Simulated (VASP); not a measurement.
A run of VASP 6.6.1 is set up as follows.

INCAR

```
SYSTEM = Bi8Cl8O7
PREC = Accurate
ENCUT = 520
EDIFF = 1E-6
ISMEAR = 0
SIGMA = 0.1
LREAL = Auto
LASPH = .True.
NELM = 100
ALGO = Fast
ISIF = 2
LWAVE = .False.
LCHARG = .False.
GGA = PS
NBANDS = 126
```

Contents of KPOINTS:

```
Automatic mesh
0
Gamma
  2 2 2
  0 0 0
```

Contents of POSCAR:

```
Bi8Cl8O7
1.0
    7.7979060000      0.0000000000      0.0000000000
    0.0000000000      7.7979060000      0.0000000000
    0.0000000000      0.0000000000      7.3869620000
Bi O Cl
8 7 8
Direct
   -0.0000284692      0.2240511748      0.1797485895
    0.2519718755      0.0027613824      0.8306990073
    0.0026114703      0.7187176916      0.1531441478
    0.2179100389      0.5033403839      0.8467149283
    0.5008189378      0.2526968137      0.1698336881
    0.7519880337      0.0015774748      0.8299705616
    0.5020200295      0.7526925818      0.1691293390
    0.7232042807      0.5007561004      0.8200128822
   -0.0009184517     -0.0057638551     -0.0001215655
    0.2464834790      0.2441568288      0.0054371472
    0.2618511944      0.7625775433     -0.0001074867
    0.5052247360      0.0059581380     -0.0000890759
    0.7549594725      0.2556941569     -0.0000898881
    0.4934788904      0.4997866094     -0.0000640317
    0.7434499723      0.7472131621     -0.0056265350
    0.0002332678      0.2559456346      0.6527950191
    0.2497338388      0.0068237550      0.3529575487
    0.0021051805      0.7517374536      0.6538794974
    0.2510302125      0.5028490982      0.3459576481
    0.5050699508      0.2564871903      0.6514012120
    0.7558232941      0.0057080709      0.3482943326
    0.5062034603      0.7504070965      0.6467756298
    0.7552227483      0.5009964213      0.3470046279
```

Potentials or basis: VASP PAW PBE potentials, release 64 (Bi_d, O, Cl).

Launch:

```sh
$ cat potpaw_PBE.64/Bi_d/POTCAR potpaw_PBE.64/O/POTCAR potpaw_PBE.64/Cl/POTCAR > POTCAR
$ mpirun -np 1 vasp_std > vasp.out
```

Question: Predict the largest force.

Answer: 0.062 eV/Å.

Question: What does it give for the band gap on the k mesh?

Answer: 1.42 eV, indirect (least direct gap 1.78 eV).

Question: Estimate the pressure.

Answer: -0.5 GPa.

Stress tensor (GPa, compression positive):
```
-0.70  0.27 -0.08
 0.27 -0.71  0.08
-0.08  0.08  0.00
```

Caveat: the k mesh is coarse (spacing up to 0.43 Å⁻¹), so the values aren't converged; the PAW data sets were made with another functional, which shifts forces and pressure a little; spin-orbit coupling is left out, which as a rule narrows the gap of such compounds by several tenths of an eV.

Timing: the PBEsol single point behind this (23 atoms in its input) took 6.5 min on one MPI rank of Intel Xeon 6975P-C (Granite Rapids). The host was shared, so the time is rough.
